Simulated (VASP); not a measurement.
**GW on WS2 (Tungstenite)**

Aim: the quasiparticle gap of WS2 (Tungstenite), and what it costs to get it. The cell has space group P6_3/mmc. The start is a cell from a database of measured crystal structures.

Method: PBE, no spin polarisation; plane waves and PAW (W_sv_GW, S_GW), in the first sound run; inputs show where later runs differ, in VASP 6.6.1.

The database entry behind the starting cell differs from later determinations by our own check (an axis about 1.4 % long against later determinations), so it need not match the best structure at ambient conditions.

### 1. Set-up

Symmetry: P6_3/mmc, No. 194, hexagonal system. Conventional cell: a = 3.180 Å, b = 3.180 Å, c = 12.500 Å, α = 90.00°, β = 90.00°, γ = 120.00°. Nearest to W lie 6 S at 2.41 Å. Nearest to S lie 3 W at 2.41 Å. Farther neighbours and most contacts between anions are not listed.

Structure file:

```cif
data_structure
_symmetry_space_group_name_H-M 'P6_3/mmc'
_symmetry_Int_Tables_number 194
_cell_length_a 3.1800
_cell_length_b 3.1800
_cell_length_c 12.5000
_cell_angle_alpha 90.000
_cell_angle_beta 90.000
_cell_angle_gamma 120.000
_cell_volume 109.47
loop_
_atom_site_label
_atom_site_type_symbol
_atom_site_symmetry_multiplicity
_atom_site_Wyckoff_symbol
_atom_site_fract_x
_atom_site_fract_y
_atom_site_fract_z
_atom_site_occupancy
W1 W 2 c 0.33333 0.66667 0.25000 1
S1 S 4 f 0.33333 0.66667 0.62500 1
```

### 2. Ground state

The orbitals come from a self-consistent PBE run with a tight EDIFF and a narrow smearing. KPOINTS_OPT adds the bands along a path, which shows whether the mesh holds the band edges.

Contents of INCAR:

```
SYSTEM = WS2
PREC = Accurate
ENCUT = 340
EDIFF = 1E-08
NELM = 100
ISMEAR = 0
SIGMA = 0.01
LREAL = .FALSE.
ALGO = Normal
GGA = PE
NBANDS = 32
LASPH = .TRUE.
LORBIT = 11
LWAVE = .TRUE.
LCHARG = .FALSE.
KPAR = 8
```

Contents of POSCAR:

```
WS2
1.0
    3.1800000000      0.0000000000      0.0000000000
   -1.5900000000      2.7539607840      0.0000000000
    0.0000000000      0.0000000000     12.5000000000
W S
2 4
Direct
    0.3333333333      0.6666666667      0.2500000000
    0.6666666667      0.3333333333      0.7500000000
    0.3333333333      0.6666666667      0.6250000000
    0.6666666667      0.3333333333      0.1250000000
    0.3333333333      0.6666666667      0.8750000000
    0.6666666667      0.3333333333      0.3750000000
```

Contents of KPOINTS:

```
Automatic mesh
0
Gamma
6 6 2
0 0 0
```

Contents of KPOINTS_OPT:

```
Line mode
12
Line-mode
Reciprocal
  0.00000000   0.00000000   0.00000000 GAMMA
  0.50000000   0.00000000   0.00000000 M

  0.50000000   0.00000000   0.00000000 M
  0.33333333   0.33333333   0.00000000 K

  0.33333333   0.33333333   0.00000000 K
  0.00000000   0.00000000   0.00000000 GAMMA

  0.00000000   0.00000000   0.00000000 GAMMA
  0.00000000   0.00000000   0.50000000 A

  0.00000000   0.00000000   0.50000000 A
  0.50000000   0.00000000   0.50000000 L

  0.50000000   0.00000000   0.50000000 L
  0.33333333   0.33333333   0.50000000 H

  0.33333333   0.33333333   0.50000000 H
  0.00000000   0.00000000   0.50000000 A

  0.50000000   0.00000000   0.50000000 L
  0.50000000   0.00000000   0.00000000 M

  0.33333333   0.33333333   0.00000000 K
  0.33333333   0.33333333   0.50000000 H
```

The projector-augmented-wave data sets are W_sv_GW and S_GW (PBE family, release 64).

On the command line:

```sh
$ mpirun -np 8 vasp_std
```

Log:

```text
[banner, memory and clock lines left out]
running    8 mpi-ranks, on    1 nodes
 distrk:  each k-point on    1 cores,    8 groups
 distr:  one band on    1 cores,    1 groups

 POSCAR found type information on POSCAR W S
 POSCAR found :  2 types and       6 ions
|                                                                             |
|           W    W    AA    RRRRR   N    N  II  N    N   GGGG   !!!           |
|           W    W   A  A   R    R  NN   N  II  NN   N  G    G  !!!           |
|           W    W  A    A  R    R  N N  N  II  N N  N  G       !!!           |
|           W WW W  AAAAAA  RRRRR   N  N N  II  N  N N  G  GGG   !            |
|           WW  WW  A    A  R   R   N   NN  II  N   NN  G    G                |
|           W    W  A    A  R    R  N    N  II  N    N   GGGG   !!!           |
|                                                                             |
|     For optimal performance we recommend to set                             |
|       NCORE = 2 up to number-of-cores-per-socket                            |
|     NCORE specifies how many cores store one orbital (NPAR=cpu/NCORE).      |
|     This setting can greatly improve the performance of VASP for DFT.       |
|     The default, NCORE=1 might be grossly inefficient on modern             |
|     multi-core architectures or massively parallel machines. Do your        |
|     Unfortunately you need to use the default for GW and RPA                |
|     calculations (for HF NCORE is supported but not extensively tested      |
|     yet).                                                                   |
|                                                                             |

 LDA part: xc-table for (Slater+PW92), standard interpolation
 POSCAR, INCAR and KPOINTS ok, starting setup
 FFT: planning ... GRIDC
 FFT: planning ... GRID_SOFT
 FFT: planning ... GRID
 WAVECAR not read
 entering main loop
       N       E                     dE             d eps       ncg     rms          rms(c)
DAV:   1     0.349854694946E+03    0.34985E+03   -0.24122E+04  1048   0.109E+03
DAV:   2    -0.312717203478E+02   -0.38113E+03   -0.37453E+03  1200   0.321E+02
DAV:   3    -0.558844724611E+02   -0.24613E+02   -0.24537E+02  1136   0.824E+01
DAV:   4    -0.567838864834E+02   -0.89941E+00   -0.89885E+00  1296   0.156E+01
DAV:   5    -0.567964892501E+02   -0.12603E-01   -0.12600E-01  1152   0.203E+00    0.102E+02
DAV:   6    -0.517642366428E+02    0.50323E+01   -0.27767E+01  1016   0.218E+01    0.951E+01
DAV:   7    -0.520355170710E+02   -0.27128E+00   -0.11673E+01  1112   0.144E+01    0.554E+00
DAV:   8    -0.513166267932E+02    0.71889E+00   -0.32042E+00  1128   0.788E+00    0.218E+00
DAV:   9    -0.513337760785E+02   -0.17149E-01   -0.23899E-01  1144   0.224E+00    0.128E+00
DAV:  10    -0.513322031307E+02    0.15729E-02   -0.18810E-02  1168   0.726E-01    0.712E-01
DAV:  11    -0.513317977178E+02    0.40541E-03   -0.25938E-03  1120   0.242E-01    0.427E-01
DAV:  12    -0.513318913508E+02   -0.93633E-04   -0.46055E-04  1184   0.975E-02    0.186E-01
DAV:  13    -0.513318999890E+02   -0.86382E-05   -0.45833E-05  1288   0.280E-02    0.780E-02
DAV:  14    -0.513319066226E+02   -0.66336E-05   -0.12679E-05  1032   0.198E-02    0.581E-02
DAV:  15    -0.513319073362E+02   -0.71360E-06   -0.27688E-06  1248   0.813E-03    0.809E-03
DAV:  16    -0.513319073818E+02   -0.45607E-07   -0.47856E-07  1008   0.320E-03    0.409E-03
DAV:  17    -0.513319073605E+02    0.21301E-07   -0.10481E-07  1064   0.157E-03    0.339E-03
DAV:  18    -0.513319073107E+02    0.49808E-07   -0.11529E-08   808   0.536E-04    0.506E-04
DAV:  19    -0.513319072986E+02    0.12112E-07   -0.21960E-09   760   0.250E-04    0.234E-04
DAV:  20    -0.513319073010E+02   -0.24947E-08   -0.48454E-10   712   0.113E-04
   1 F= -.51331907E+02 E0= -.51331907E+02  d E =-.454658E-54
 Start KPOINTS_OPT (optional k-point list driver)
k-point batch [1-14\108]
       N       E                     dE             ncg
DAV:   1    -0.246847412526E+04   -0.14695E+05     1056
DAV:   2    -0.788628144694E+04   -0.54178E+04     1208
DAV:   3    -0.823215344635E+04   -0.34587E+03     1112
DAV:   4    -0.824697697882E+04   -0.14824E+02     1320
DAV:   5    -0.824720072867E+04   -0.22375E+00     1144
DAV:   6    -0.824720946499E+04   -0.87363E-02     1320
DAV:   7    -0.824720979770E+04   -0.33271E-03     1224
DAV:   8    -0.824720981318E+04   -0.15486E-04     1392
DAV:   9    -0.824720981369E+04   -0.50753E-06     1136
DAV:  10    -0.824720981371E+04   -0.20364E-07      832
DAV:  11    -0.824720981371E+04   -0.16316E-08      744
[...]
k-point batch [99-108\108]
       N       E                     dE             ncg
DAV:   1     0.451804221811E+04   -0.19701E+05      792
DAV:   2     0.985161212413E+03   -0.35329E+04      824
DAV:   3     0.747709783451E+03   -0.23745E+03      808
DAV:   4     0.738539916173E+03   -0.91699E+01      944
DAV:   5     0.738431990494E+03   -0.10793E+00      824
DAV:   6     0.738428720555E+03   -0.32699E-02      944
DAV:   7     0.738428640376E+03   -0.80179E-04      920
DAV:   8     0.738428636563E+03   -0.38132E-05     1016
DAV:   9     0.738428636546E+03   -0.16937E-07      664
DAV:  10     0.738428636543E+03   -0.25964E-08      552
 writing wavefunctions
```

Wall time 29 s (8 MPI ranks of Intel Xeon 6975P-C (Granite Rapids), shared host); peak memory 1.8 GiB; 3.2 min of CPU time.

The logs omit lines about the potential files and the build; timing stands in the text.

OUTCAR, selected parts (step 2):

```text
ion  position               nearest neighbor table
   1  0.333  0.667  0.250-   4 2.41   6 2.41   4 2.41   6 2.41   4 2.41   6 2.41
   2  0.667  0.333  0.750-   3 2.41   5 2.41   3 2.41   5 2.41   3 2.41   5 2.41
   3  0.333  0.667  0.625-   2 2.41   2 2.41   2 2.41
   4  0.667  0.333  0.125-   1 2.41   1 2.41   1 2.41
   5  0.333  0.667  0.875-   2 2.41   2 2.41   2 2.41
   6  0.667  0.333  0.375-   1 2.41   1 2.41   1 2.41

  LATTYP: Found a hexagonal cell.
 ALAT       =     3.1800000000
 C/A-ratio  =     3.9308176101

 Subroutine GETGRP returns: Found 24 space group operations
 (whereof 12 operations were pure point group operations)

The static configuration has the point symmetry D_3d.
 The point group associated with its full space group is D_6h.

 Found     14 irreducible k-points:

   k-points           NKPTS =     14   k-points in BZ     NKDIM =     14   number of bands    NBANDS=     32

   dimension x,y,z NGX =    20 NGY =   20 NGZ =   80
   dimension x,y,z NGXF=    40 NGYF=   40 NGZF=  160

   ENCUT  =  340.0 eV  24.99 Ry    5.00 a.u.   4.78  4.78 18.79*2*pi/ulx,y,z

   NELECT =      52.0000    total number of electrons

 k-points in reciprocal lattice and weights: Automatic mesh
   0.00000000  0.00000000  0.00000000       0.014
   0.16666667  0.00000000  0.00000000       0.083
   0.33333333  0.00000000  0.00000000       0.083
   0.50000000  0.00000000  0.00000000       0.042
   0.16666667  0.16666667  0.00000000       0.083
   0.33333333  0.16666667  0.00000000       0.167
   0.33333333  0.33333333  0.00000000       0.028
   0.00000000  0.00000000  0.50000000       0.014
   0.16666667  0.00000000  0.50000000       0.083
[...]
0.33333333  0.16666667  0.50000000       0.167
   0.33333333  0.33333333  0.50000000       0.028

 average (electrostatic) potential at core
       1 -89.9279       2 -89.9279       3 -87.8986       4 -87.8986       5 -87.8986
       6 -87.8986

 E-fermi :   7.6022

 k-point     1 :       0.0000    0.0000    0.0000
  band No.  band energies     occupation
    ...
     22       5.2297      2.00000
     23       5.2297      2.00000
     24       5.9234      2.00000
     25       6.4038      2.00000
     26       7.4947      2.00000
     27       9.7386      0.00000
     28       9.7388      0.00000
     29       9.7463      0.00000
     30       9.7468      0.00000
     31       9.8364      0.00000
    ...

 k-point     2 :       0.1667    0.0000    0.0000
  band No.  band energies     occupation
    ...
     22       4.6356      2.00000
     23       5.1779      2.00000
     24       6.0061      2.00000
     25       6.3222      2.00000
     26       6.6874      2.00000
     27       9.0678      0.00000
     28       9.4895      0.00000
     29       9.5979      0.00000
     30       9.6812      0.00000
     31       9.7200      0.00000
    ...

 k-point     3 :       0.3333    0.0000    0.0000
  band No.  band energies     occupation
    ...
     22       5.1627      2.00000
     23       5.2324      2.00000
     24       5.2631      2.00000
     25       5.5265      2.00000
     26       5.7713      2.00000
     27       9.1786      0.00000
     28       9.3599      0.00000
     29       9.4945      0.00000
     30       9.8899      0.00000
     31      10.2517      0.00000
    ...

  Total        0.0187891      0.0187891      1.3286758      0.0000000      0.0000000     -0.0000000
  in kB        0.2749935      0.2749935     19.4461982      0.0000000      0.0000000     -0.0000000
  external PRESSURE =       6.6653951 kB  Pullay stress =       0.0000000 kB

  energy-cutoff  :      340.00
  volume of cell :      109.47
      direct lattice vectors                 reciprocal lattice vectors
     3.180000000  0.000000000  0.000000000     0.314465409  0.181556688  0.000000000
    -1.590000000  2.753960784  0.000000000     0.000000000  0.363113377  0.000000000
     0.000000000  0.000000000 12.500000000     0.000000000  0.000000000  0.080000000

 POSITION                                       TOTAL-FORCE (eV/Angst)
 -----------------------------------------------------------------------------------
     -0.00000      1.83597      3.12500         0.000000     -0.000000      0.000000
      1.59000      0.91799      9.37500        -0.000000      0.000000      0.000000
     -0.00000      1.83597      7.81250        -0.000000      0.000000     -0.157896
      1.59000      0.91799      1.56250         0.000000      0.000000     -0.157896
     -0.00000      1.83597     10.93750        -0.000000     -0.000000      0.157896
      1.59000      0.91799      4.68750         0.000000      0.000000      0.157896
 -----------------------------------------------------------------------------------
    total drift:                               -0.000000      0.000000     -0.000000

  FREE ENERGIE OF THE ION-ELECTRON SYSTEM (eV)
  ---------------------------------------------------
  free  energy   TOTEN  =       -51.3319073010 eV

  energy  without entropy=      -51.3319073010  energy(sigma->0) =      -51.33190730

 total charge
# of ion       s       p       d       f       tot
--------------------------------------------------
    1        3.037   6.028   3.044   0.064  12.174
    2        3.037   6.028   3.044   0.064  12.174
    3        1.350   2.326   0.078   0.000   3.755
    4        1.350   2.326   0.078   0.000   3.755
    5        1.350   2.326   0.078   0.000   3.755
    6        1.350   2.326   0.078   0.000   3.755
--------------------------------------------------
tot         11.477  21.362   6.402   0.128  39.369

[... 3 further parts left out ...]
```

Numbers from this step:

```
free energy (TOTEN)               : -51.3319 eV
Fermi energy                      : 7.602 eV
pressure                          : 0.6665 GPa
least gap on mesh and path        : 1.046 eV
least direct gap on mesh and path : 1.736 eV
```

The highest empty bands on the path are converged less tightly, to about 0.1 eV. Electronic bands along the path, in eV, zero at the valence-band top; v1 is the highest filled band, c1 the lowest empty one:

| point | v4 | v3 | v2 | v1 | c1 | c2 | c3 | c4 |
| --- | --- | --- | --- | --- | --- | --- | --- | --- |
| Γ | -2.27 | -1.57 | -1.09 | 0.00 | 2.24 | 2.25 | 2.25 | 2.25 |
| 0.45 of the way | -2.50 | -1.76 | -1.41 | -1.31 | 1.38 | 1.86 | 2.05 | 2.25 |
| M | -2.02 | -1.86 | -1.67 | -1.50 | 2.20 | 2.24 | 2.56 | 2.77 |
| 0.45 of the way | -2.90 | -2.59 | -1.24 | -1.03 | 1.91 | 2.00 | 2.77 | 2.89 |
| K | -2.90 | -2.90 | -0.73 | -0.57 | 1.17 | 1.17 | 2.19 | 3.26 |
| 0.45 of the way | -2.13 | -1.96 | -1.54 | -1.51 | 1.05 | 1.84 | 2.14 | 2.22 |
| Γ | -2.27 | -1.57 | -1.09 | 0.00 | 2.24 | 2.25 | 2.25 | 2.26 |
| 0.45 of the way | -2.27 | -2.02 | -0.74 | -0.06 | 2.24 | 2.24 | 2.25 | 2.25 |
| A | -2.29 | -2.29 | -0.30 | -0.30 | 2.24 | 2.24 | 2.24 | 2.24 |
| 0.45 of the way | -2.23 | -2.23 | -1.31 | -1.31 | 1.75 | 1.75 | 1.95 | 1.95 |
| L | -1.94 | -1.94 | -1.57 | -1.57 | 2.22 | 2.22 | 2.68 | 2.68 |
| 0.55 of the way | -2.82 | -2.82 | -1.04 | -1.04 | 1.82 | 1.82 | 2.84 | 2.84 |
| H | -3.03 | -3.03 | -0.66 | -0.66 | 1.17 | 1.17 | 2.65 | 2.65 |
| 0.55 of the way | -1.96 | -1.96 | -1.43 | -1.43 | 1.43 | 1.43 | 2.08 | 2.08 |
| A | -2.29 | -2.29 | -0.30 | -0.30 | 2.24 | 2.24 | 2.25 | 2.28 |
| jump to L | -1.94 | -1.94 | -1.57 | -1.57 | 2.22 | 2.22 | 2.68 | 2.68 |
| 0.45 of the way | -1.99 | -1.88 | -1.63 | -1.53 | 2.21 | 2.23 | 2.60 | 2.74 |
| M | -2.02 | -1.86 | -1.67 | -1.50 | 2.20 | 2.24 | 2.56 | 2.77 |
| jump to K | -2.90 | -2.90 | -0.73 | -0.57 | 1.17 | 1.17 | 2.19 | 3.26 |
| 0.55 of the way | -2.97 | -2.97 | -0.71 | -0.60 | 1.17 | 1.17 | 2.34 | 3.02 |
| H | -3.03 | -3.03 | -0.66 | -0.66 | 1.17 | 1.17 | 2.65 | 2.65 |

Of the projections kept (W, S), the largest for each band there; the rest of the weight can lie on other orbitals:

| point | v4 | v3 | v2 | v1 | c1 | c2 | c3 | c4 |
| --- | --- | --- | --- | --- | --- | --- | --- | --- |
| Γ | W 0.52 | S 0.96 | W 0.79 | W 0.70 | W 0.51 | W 0.51 | S 0.51 | S 0.51 |
| M | S 0.88 | S 0.88 | W 0.58 | W 0.66 | W 0.96 | W 0.96 | W 0.89 | W 0.91 |
| K | S 0.72 | S 0.72 | W 0.80 | W 0.77 | W 0.94 | W 0.94 | W 0.68 | W 0.65 |
| Γ | W 0.52 | S 0.96 | W 0.79 | W 0.70 | W 0.51 | W 0.50 | S 0.51 | S 0.51 |
| A | W 0.51 | W 0.51 | W 0.66 | W 0.66 | W 0.50 | W 0.50 | W 0.50 | W 0.50 |
| L | S 0.88 | S 0.88 | W 0.62 | W 0.62 | W 0.96 | W 0.96 | W 0.90 | W 0.90 |

The cell has a gap of 1.05 eV on mesh and path. Spin-orbit coupling is left out, which can shift or reorder these edges. Forces of up to 0.16 eV/Å remain in these settings.

(Part 1 of 4 ends here.)

[Lines on the potential files, build, host, timing and source positions are cut from VASP's logs without a mark.]

[Logs are printed without paths, hosts, clocks, repeated set-up lines and the standing remarks that a program may print on its own settings, such as how far it seeks lower states.]

[Hosts, paths, dates, database ids (printed as entryN), source tags and the programs' standing remarks are cut or masked in the printed files.]

[Pressures printed for these runs are not shown converged in the cutoff: they can be off by several GPa and have the wrong sign.]

[In band tables of VASP the shares of atoms and orbitals are scaled to a sum of 1 inside the atoms' spheres.]
